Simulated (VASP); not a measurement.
FeSe2, 6 atoms in the cell. The structure is orthorhombic, space group Pnnm (No. 58). The conventional cell has a = 4.788 Å, b = 5.778 Å, c = 3.582 Å, α = 90.00°, β = 90.00°, γ = 90.00°. Around Fe (site symmetry 2/m) lie 6 Se at 2.37 to 2.38 Å. Se (site symmetry m) has 3 Fe at 2.37 to 2.38 Å and 1 Se at 2.55 Å as nearest neighbours. 

```yaml
Program: VASP 6.6.1
Task: single point
Functional: PBEsol
Potentials_or_basis: VASP PAW PBE potentials, release 64 (Fe, Se)
Cutoff: 520 eV
k_mesh: 5 × 4 × 6
Occupations: gaussian, width 0.05 eV
Spin: collinear spin, ferromagnetic start
Starting_moments: "[3.0, 3.0, 0.0, 0.0, 0.0, 0.0] μB"
Hubbard_terms: Fe d U = 4 eV
Further_INCAR_settings: ALGO = Normal; EDIFF = 1e-07; NBANDS = 33
```

Potentials or basis: VASP PAW PBE potentials, release 64 (Fe, Se).

The run is started by

```bash
$ cat potpaw_PBE.64/Fe/POTCAR potpaw_PBE.64/Se/POTCAR > POTCAR
$ mpirun -np 1 vasp_std > vasp.out
```

Hardware: 1 thread of Intel(R) Xeon(R) Platinum 8259CL CPU @ 2.50GHz (Skylake/Cascade Lake), with other jobs on the host.

How long does it take, and how much memory?

Run time: 6.9 min on 1 thread of Intel(R) Xeon(R) Platinum 8259CL CPU @ 2.50GHz (Skylake/Cascade Lake) (shared host), peak memory 0.36 GiB. Counts: scf iterations 27, k points 36.
